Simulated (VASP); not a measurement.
# ScPt (Pm-3m) in VASP: further runs

The runs below take ScPt through density of states, electric field gradients, with PBE.

Everything below comes from runs of VASP 6.6.1. Logs are shortened: lines on timing, memory, paths and dates and some standing lists are left out, and cuts for length are marked.

## (1) The structure

Symmetry: Pm-3m, No. 221, cubic system. Conventional cell: a = 3.270 Å, b = 3.270 Å, c = 3.270 Å, α = 90.00°, β = 90.00°, γ = 90.00°. Sc (site symmetry m-3m) has 8 Pt at 2.83 Å as nearest neighbours. Pt (site symmetry m-3m) has 8 Sc at 2.83 Å as nearest neighbours.

## (2) Density of states, PBE

Contents of POSCAR:

```
ScPt
1.0
    3.2700000000      0.0000000000      0.0000000000
    0.0000000000      3.2700000000      0.0000000000
    0.0000000000      0.0000000000      3.2700000000
Sc Pt
1 1
Direct
    0.5000000000      0.5000000000      0.5000000000
    0.0000000000      0.0000000000      0.0000000000
```

Contents of INCAR.step1:

```
SYSTEM = ScPt
  PREC = Accurate
  ENCUT = 520
  EDIFF = 1E-7
  ISMEAR = -1
  SIGMA = 0.05
  LREAL = .False.
  LASPH = .True.
  NELM = 100
  ALGO = Normal
  ISIF = 2
  LWAVE = .False.
  LCHARG = .True.
  LMAXMIX = 4
  GGA = PE
  NBANDS = 18
```

Contents of KPOINTS.step1:

```
Automatic mesh
0
Gamma
  10 10 10
  0 0 0
```

Contents of INCAR.step2:

```
SYSTEM = ScPt
  PREC = Accurate
  ENCUT = 520
  EDIFF = 1E-7
  ISMEAR = -5
  SIGMA = 0.05
  LREAL = .False.
  LASPH = .True.
  NELM = 100
  ALGO = Normal
  ISIF = 2
  LWAVE = .False.
  LCHARG = .False.
  LMAXMIX = 4
  GGA = PE
  LORBIT = 11
  NBANDS = 18
  NEDOS = 1001
  ICHARG = 11
```

Contents of KPOINTS.step2:

```
Automatic mesh
0
Gamma
  15 15 15
  0 0 0
```

Potentials or basis: VASP PAW PBE potentials, release 64 (Sc_sv, Pt).

Command:

```
cat potpaw_PBE.64/Sc_sv/POTCAR potpaw_PBE.64/Pt/POTCAR > POTCAR
cp INCAR.step1 INCAR
cp KPOINTS.step1 KPOINTS
mpirun -np 1 vasp_std > vasp.out
cp INCAR.step2 INCAR
cp KPOINTS.step2 KPOINTS
mpirun -np 1 vasp_std > vasp.out
```

OUTCAR:

```text
SYSTEM = ScPt
   PREC = Accurate
   ENCUT = 520
   EDIFF = 1E-7
   ISMEAR = -5
   LREAL = .False.
   LASPH = .True.
   NELM = 100
   ISIF = 2
   GGA = PE
   LORBIT = 11
   ICHARG = 11

 ion  position               nearest neighbor table
   1  0.500  0.500  0.500-   2 2.83   2 2.83   2 2.83   2 2.83   2 2.83   2 2.83   2 2.83   2 2.83

   2  0.000  0.000  0.000-   1 2.83   1 2.83   1 2.83   1 2.83   1 2.83   1 2.83   1 2.83   1 2.83

  LATTYP: Found a simple cubic cell.
 ALAT       =     3.2700000000

  Lattice vectors:

 A1 = (   3.2700000000,   0.0000000000,   0.0000000000)
 A2 = (   0.0000000000,   3.2700000000,   0.0000000000)
 A3 = (   0.0000000000,   0.0000000000,   3.2700000000)

Analysis of symmetry for initial positions (statically):
=====================================================================
 Subroutine PRICEL returns:
 Original cell was already a primitive cell.

 Routine SETGRP: Setting up the symmetry group for a
 simple cubic supercell.

 Subroutine GETGRP returns: Found 48 space group operations
 (whereof 48 operations were pure point group operations)
 out of a pool of 48 trial point group operations.

The static configuration has the point symmetry O_h .

Analysis of symmetry for dynamics (positions and initial velocities):
=====================================================================
 Subroutine PRICEL returns:
 Original cell was already a primitive cell.

 Routine SETGRP: Setting up the symmetry group for a
 simple cubic supercell.

 Subroutine GETGRP returns: Found 48 space group operations
 (whereof 48 operations were pure point group operations)
 out of a pool of 48 trial point group operations.

The dynamic configuration has the point symmetry O_h .

 Subroutine INISYM returns: Found 48 space group operations
 (whereof 48 operations are pure point group operations),
 and found     1 'primitive' translations

----------------------------------------------------------------------------------------

                                     Primitive cell

  volume of cell :      34.9658

  direct lattice vectors                    reciprocal lattice vectors
     3.270000000  0.000000000  0.000000000     0.305810398  0.000000000  0.000000000
     0.000000000  3.270000000  0.000000000     0.000000000  0.305810398  0.000000000
     0.000000000  0.000000000  3.270000000     0.000000000  0.000000000  0.305810398

  length of vectors
     3.270000000  3.270000000  3.270000000     0.305810398  0.305810398  0.305810398

[... 89 lines left out ...]
   ISYM   =      2    0-nonsym 1-usesym 2-fastsym
   POTIM  = 0.5000    time-step for ionic-motion
   TEBEG  =    0.0;   TEEND  =   0.0 temperature during run
   PSTRESS=    0.0 pullay stress
   NELECT =      21.0000    total number of electrons
   NUPDOWN=      -1.0000    fix difference up-down
   EMIN   =  10.00;   EMAX   =-10.00  energy-range for DOS
   EFERMI =   0.00;   METHOD = LEGACY
   ISMEAR =    -5;   SIGMA  =   0.05  broadening in eV -4-tet -1-fermi 0-gaus
   EFERMI_NEDOS =   21; number of points for ismear=-14 and -15
   IALGO  =     38    algorithm
   IMIX   =      4    mixing-type and parameters
     AMIX     =   0.40;   BMIX     =  1.00
     AMIX_MAG =   1.60;   BMIX_MAG =  1.00
  volume/ion in A,a.u.               =      17.48       117.98
  Fermi-wavevector in a.u.,A,eV,Ry     =   1.381233  2.610151 25.957245  1.907804
  Thomas-Fermi vector in A             =   2.506036
   LORBIT       =     11    0 simple, 1 ext, 2 COOP (PROOUT), +10 PAW based schemes
   GGA     = PE    functional components
   LHFCALC =     F    Hartree Fock is set to
   AEXX    =    0.0000 exact exchange contribution
   IVDW    =     0    specifies the selected vdW correction
   LEPSILON=     F    determine dielectric tensor
   LRPA    =     F    only Hartree local field effects (RPA)
 non-spin polarized calculation
 Fermi weights with tetrahedron method with Bloechl corrections
  energy-cutoff  :      520.00
  volume of cell :       34.97
 maximum number of plane-waves:       955

 number of electron      20.9999992 magnetization

 Free energy of the ion-electron system (eV)
  ---------------------------------------------------
  ext. energy  EPLUGINS =         0.00000000
  ---------------------------------------------------
  free energy    TOTEN  =       -14.75509973 eV

  energy without entropy =      -14.75509973  energy(sigma->0) =      -14.75509973

 E-fermi :   8.0620     XC(G=0): -11.9653

 val. band max:        8.0872538823   @ k =   0.4000   0.4000   0.2667
 cond. band min:       8.0545673642   @ k =   0.4667   0.4667   0.1333
 fundamental gap:     -0.0326865181
 Fermi energy:         8.0619692487

 k-point     1 :       0.0000    0.0000    0.0000
  band No.  band energies     occupation
      1     -41.7887      2.00000
      2     -20.3176      2.00000
      3     -20.3176      2.00000
      4     -20.3176      2.00000
      5      -0.0488      2.00000
      6       2.8339      2.00000
[... 481 lines left out ...]
      5       2.0790      2.00000
      6       3.5434      2.00000
[... 10 lines left out ...]
     17      16.5328      0.00000
     18      20.0731      0.00000

 [... further k-points ...]

------------------------ aborting loop because EDIFF is reached ----------------------------------------

  FORCE on cell =-STRESS in cart. coord.  units (eV):
  Direction    XX          YY          ZZ          XY          YZ          ZX
  --------------------------------------------------------------------------------------
  -------------------------------------------------------------------------------------
  Total        1.0900772      1.0900772      1.0900772      0.0000000     -0.0000000      0.0000000
  in kB       49.9487439     49.9487439     49.9487439      0.0000000     -0.0000000      0.0000000
  external PRESSURE =      49.9487439 kB  Pullay stress =       0.0000000 kB

 VOLUME and BASIS-vectors are now :
 -----------------------------------------------------------------------------
  energy-cutoff  :      520.00
  volume of cell :       34.97
      direct lattice vectors                 reciprocal lattice vectors
     3.270000000  0.000000000  0.000000000     0.305810398  0.000000000  0.000000000
     0.000000000  3.270000000  0.000000000     0.000000000  0.305810398  0.000000000
     0.000000000  0.000000000  3.270000000     0.000000000  0.000000000  0.305810398

 POSITION                                       TOTAL-FORCE (eV/Angst)
 -----------------------------------------------------------------------------------
      1.63500      1.63500      1.63500         0.000000      0.000000      0.000000
      0.00000      0.00000      0.00000         0.000000      0.000000      0.000000
 -----------------------------------------------------------------------------------
    total drift:                                0.000000      0.000000     -0.000000

  FREE ENERGIE OF THE ION-ELECTRON SYSTEM (eV)
  ---------------------------------------------------
  free  energy   TOTEN  =       -14.7550997324 eV

  energy  without entropy=      -14.7550997324  energy(sigma->0) =      -14.75509973

 total charge

# of ion       s       p       d       tot
------------------------------------------
    1        2.250   6.192   1.018   9.460
    2        0.804   0.467   8.093   9.364
--------------------------------------------------
tot          3.054   6.660   9.111  18.824
```

It took 23 s on 1 thread of Intel Xeon 6975P-C (Granite Rapids), shared host; peak memory 0.2 GiB.

Results:

- Valence electrons inside the program's atomic spheres: Sc 9.46; Pt 9.36

Levels at points of the mesh, in eV from the Fermi level:
```csv
k point,band 7,band 8,band 9,band 10,band 11,band 12,band 13,band 14
"(0.00, 0.00, 0.00)",-5.23,-2.84,-2.84,-2.84,1.46,1.46,3.44,3.44
```

States per cell in windows of 0.5 eV (zero at the Fermi level; states under -8 eV left out):
```
from (eV)  total  Pt2_d  Sc1_d  Pt2_p  Pt2_s  Sc1_p  Sc1_s
     -8.0   0.05   0.00   0.00   0.00   0.02   0.00   0.01
     -7.5   0.08   0.00   0.00   0.00   0.03   0.00   0.01
     -7.0   0.12   0.00   0.00   0.00   0.05   0.00   0.02
     -6.5   0.18   0.01   0.00   0.01   0.07   0.01   0.02
     -6.0   0.48   0.10   0.02   0.01   0.15   0.02   0.03
     -5.5   0.82   0.35   0.07   0.01   0.15   0.02   0.03
     -5.0   1.50   0.99   0.10   0.03   0.05   0.02   0.05
     -4.5   1.77   1.23   0.11   0.04   0.04   0.04   0.03
     -4.0   2.25   1.70   0.17   0.03   0.03   0.04   0.01
     -3.5   2.22   1.76   0.13   0.03   0.04   0.03   0.00
     -3.0   1.34   1.03   0.07   0.04   0.03   0.02   0.01
     -2.5   0.61   0.33   0.05   0.05   0.03   0.02   0.01
     -2.0   0.49   0.23   0.06   0.05   0.03   0.01   0.01
     -1.5   0.23   0.10   0.03   0.02   0.03   0.01   0.00
     -1.0   0.46   0.19   0.09   0.05   0.04   0.01   0.01
     -0.5   0.54   0.16   0.13   0.08   0.03   0.02   0.01
      0.0   0.77   0.16   0.29   0.10   0.02   0.03   0.01
      0.5   1.04   0.19   0.53   0.09   0.01   0.03   0.01
      1.0   1.96   0.28   1.19   0.12   0.01   0.04   0.01
      1.5   1.19   0.09   0.86   0.05   0.00   0.01   0.00
      2.0   0.80   0.07   0.60   0.03   0.00   0.01   0.00
      2.5   1.01   0.09   0.80   0.02   0.00   0.01   0.00
      3.0   1.67   0.17   1.35   0.02   0.01   0.01   0.00
      3.5   0.38   0.04   0.28   0.01   0.01   0.01   0.00
      4.0   0.72   0.04   0.50   0.05   0.02   0.02   0.03
      4.5   0.59   0.04   0.33   0.05   0.04   0.03   0.02
      5.0   0.34   0.03   0.17   0.04   0.02   0.02   0.01
      5.5   0.34   0.03   0.13   0.05   0.03   0.03   0.01
      6.0   0.30   0.02   0.10   0.05   0.04   0.03   0.01
      6.5   0.37   0.02   0.13   0.05   0.06   0.03   0.01
      7.0   0.42   0.02   0.15   0.05   0.08   0.02   0.03
      7.5   0.40   0.02   0.11   0.07   0.06   0.03   0.03
```

Caveat: tetrahedron occupations give inexact forces and stress in metals.

## (3) Electric field gradients, PBE (volume scaled by 1.025, PAW files)

Contents of INCAR:

```
SYSTEM = ScPt
PREC = Accurate ; ENCUT = 520
EDIFF = 1E-8 ; ISMEAR = -1
SIGMA = 0.05 ; LREAL = .FALSE.
LASPH = .TRUE. ; NELM = 100
ALGO = Fast ; ISIF = 2
LWAVE = .FALSE. ; LCHARG = .FALSE.
GGA = PE ; LEFG = .TRUE.
NBANDS = 18
```

Contents of KPOINTS:

```
regular mesh
0
G
  10 10 10
  0 0 0
```

Contents of POSCAR:

```
ScPt
1.0
    3.2970260190      0.0000000000      0.0000000000
    0.0000000000      3.2970260190      0.0000000000
    0.0000000000      0.0000000000      3.2970260190
Sc Pt
1 1
Direct
    0.5000000000      0.5000000000      0.5000000000
    0.0000000000      0.0000000000      0.0000000000
```

Potentials or basis: VASP PAW PBE potentials, release 64 (Sc_sv, Pt).

Command:

```
cat potpaw_PBE.64/Sc_sv/POTCAR potpaw_PBE.64/Pt/POTCAR > POTCAR
mpirun -np 1 vasp_std > vasp.out
```

OUTCAR:

```text
SYSTEM = ScPt
   PREC = Accurate
   ENCUT = 520
   EDIFF = 1E-8
   ISMEAR = -1
   LREAL = .FALSE.
   LASPH = .TRUE.
   NELM = 100
   ISIF = 2
   GGA = PE

 ion  position               nearest neighbor table
   1  0.500  0.500  0.500-   2 2.86   2 2.86   2 2.86   2 2.86   2 2.86   2 2.86   2 2.86   2 2.86

   2  0.000  0.000  0.000-   1 2.86   1 2.86   1 2.86   1 2.86   1 2.86   1 2.86   1 2.86   1 2.86

  LATTYP: Found a simple cubic cell.
 ALAT       =     3.2970260190

  Lattice vectors:

 A1 = (   3.2970260190,   0.0000000000,   0.0000000000)
[... 720 lines left out ...]
  free  energy   TOTEN  =       -14.7617564998 eV

  energy  without entropy=      -14.7474359574  energy(sigma->0) =      -14.75459623

 Electric field gradients (V/A^2)
---------------------------------------------------------------------
 ion       V_xx      V_yy      V_zz      V_xy      V_xz      V_yz
---------------------------------------------------------------------
   1       0.000    -0.000    -0.000    -0.000    -0.000     0.000
   2      -0.000    -0.000     0.000    -0.000     0.000     0.000
---------------------------------------------------------------------

 Electric field gradients after diagonalization (V/A^2)
 (convention: |V_zz| > |V_xx| > |V_yy|)
----------------------------------------------------------------------
 ion       V_xx      V_yy      V_zz     asymmetry (V_yy - V_xx)/ V_zz
----------------------------------------------------------------------
   1      -0.000     0.000    -0.000      -1.351
   2      -0.000    -0.000     0.000       0.167
----------------------------------------------------------------------

           NMR quadrupolar parameters

 Cq : quadrupolar parameter    Cq=e*Q*V_zz/h
 eta: asymmetry parameters     (V_yy - V_xx)/ V_zz
 Q  : nuclear electric quadrupole moment in mb (millibarn)
----------------------------------------------------------------------
 ion       Cq(MHz)       eta       Q (mb)
----------------------------------------------------------------------
   1      -0.000      -1.351       1.000
   2       0.000       0.167       1.000
----------------------------------------------------------------------
```

OSZICAR:

```text
N       E                     dE             d eps       ncg     rms          rms(c)
DAV:   1     0.198559424424E+03    0.19856E+03   -0.10506E+04  2056   0.120E+03
[... 11 lines left out ...]
RMM:  13    -0.147617555491E+02    0.20026E-05   -0.17820E-05  2803   0.344E-02    0.677E-03
RMM:  14    -0.147617561481E+02   -0.59905E-06   -0.39242E-06  2930   0.145E-02    0.567E-03
RMM:  15    -0.147617565436E+02   -0.39546E-06   -0.12351E-06  2800   0.788E-03    0.206E-03
RMM:  16    -0.147617565288E+02    0.14829E-07   -0.15908E-07  2354   0.323E-03    0.161E-03
RMM:  17    -0.147617564612E+02    0.67583E-07   -0.35818E-08  1838   0.215E-03    0.448E-04
RMM:  18    -0.147617565070E+02   -0.45801E-07   -0.12542E-08  1472   0.128E-03    0.166E-04
RMM:  19    -0.147617564998E+02    0.72157E-08   -0.31351E-09  1311   0.809E-04
   1 F= -.14761756E+02 E0= -.14754596E+02  d E =-.143205E-01
```

It took 25 s on 1 thread of Intel Xeon 6975P-C (Granite Rapids), shared host; peak memory 0.17 GiB.

Results:

```
Free energy            : -14.7618 eV
Pressure               : 1.1 GPa
Band gap on the k mesh : none (metal or under the smearing width)
```

Electric field gradients, principal values (V/Å²):
| atom | Vxx | Vyy | Vzz |
| --- | --- | --- | --- |
| 1 Sc | 0.000 | 0.000 | 0.000 |
| 2 Pt | 0.000 | 0.000 | 0.000 |
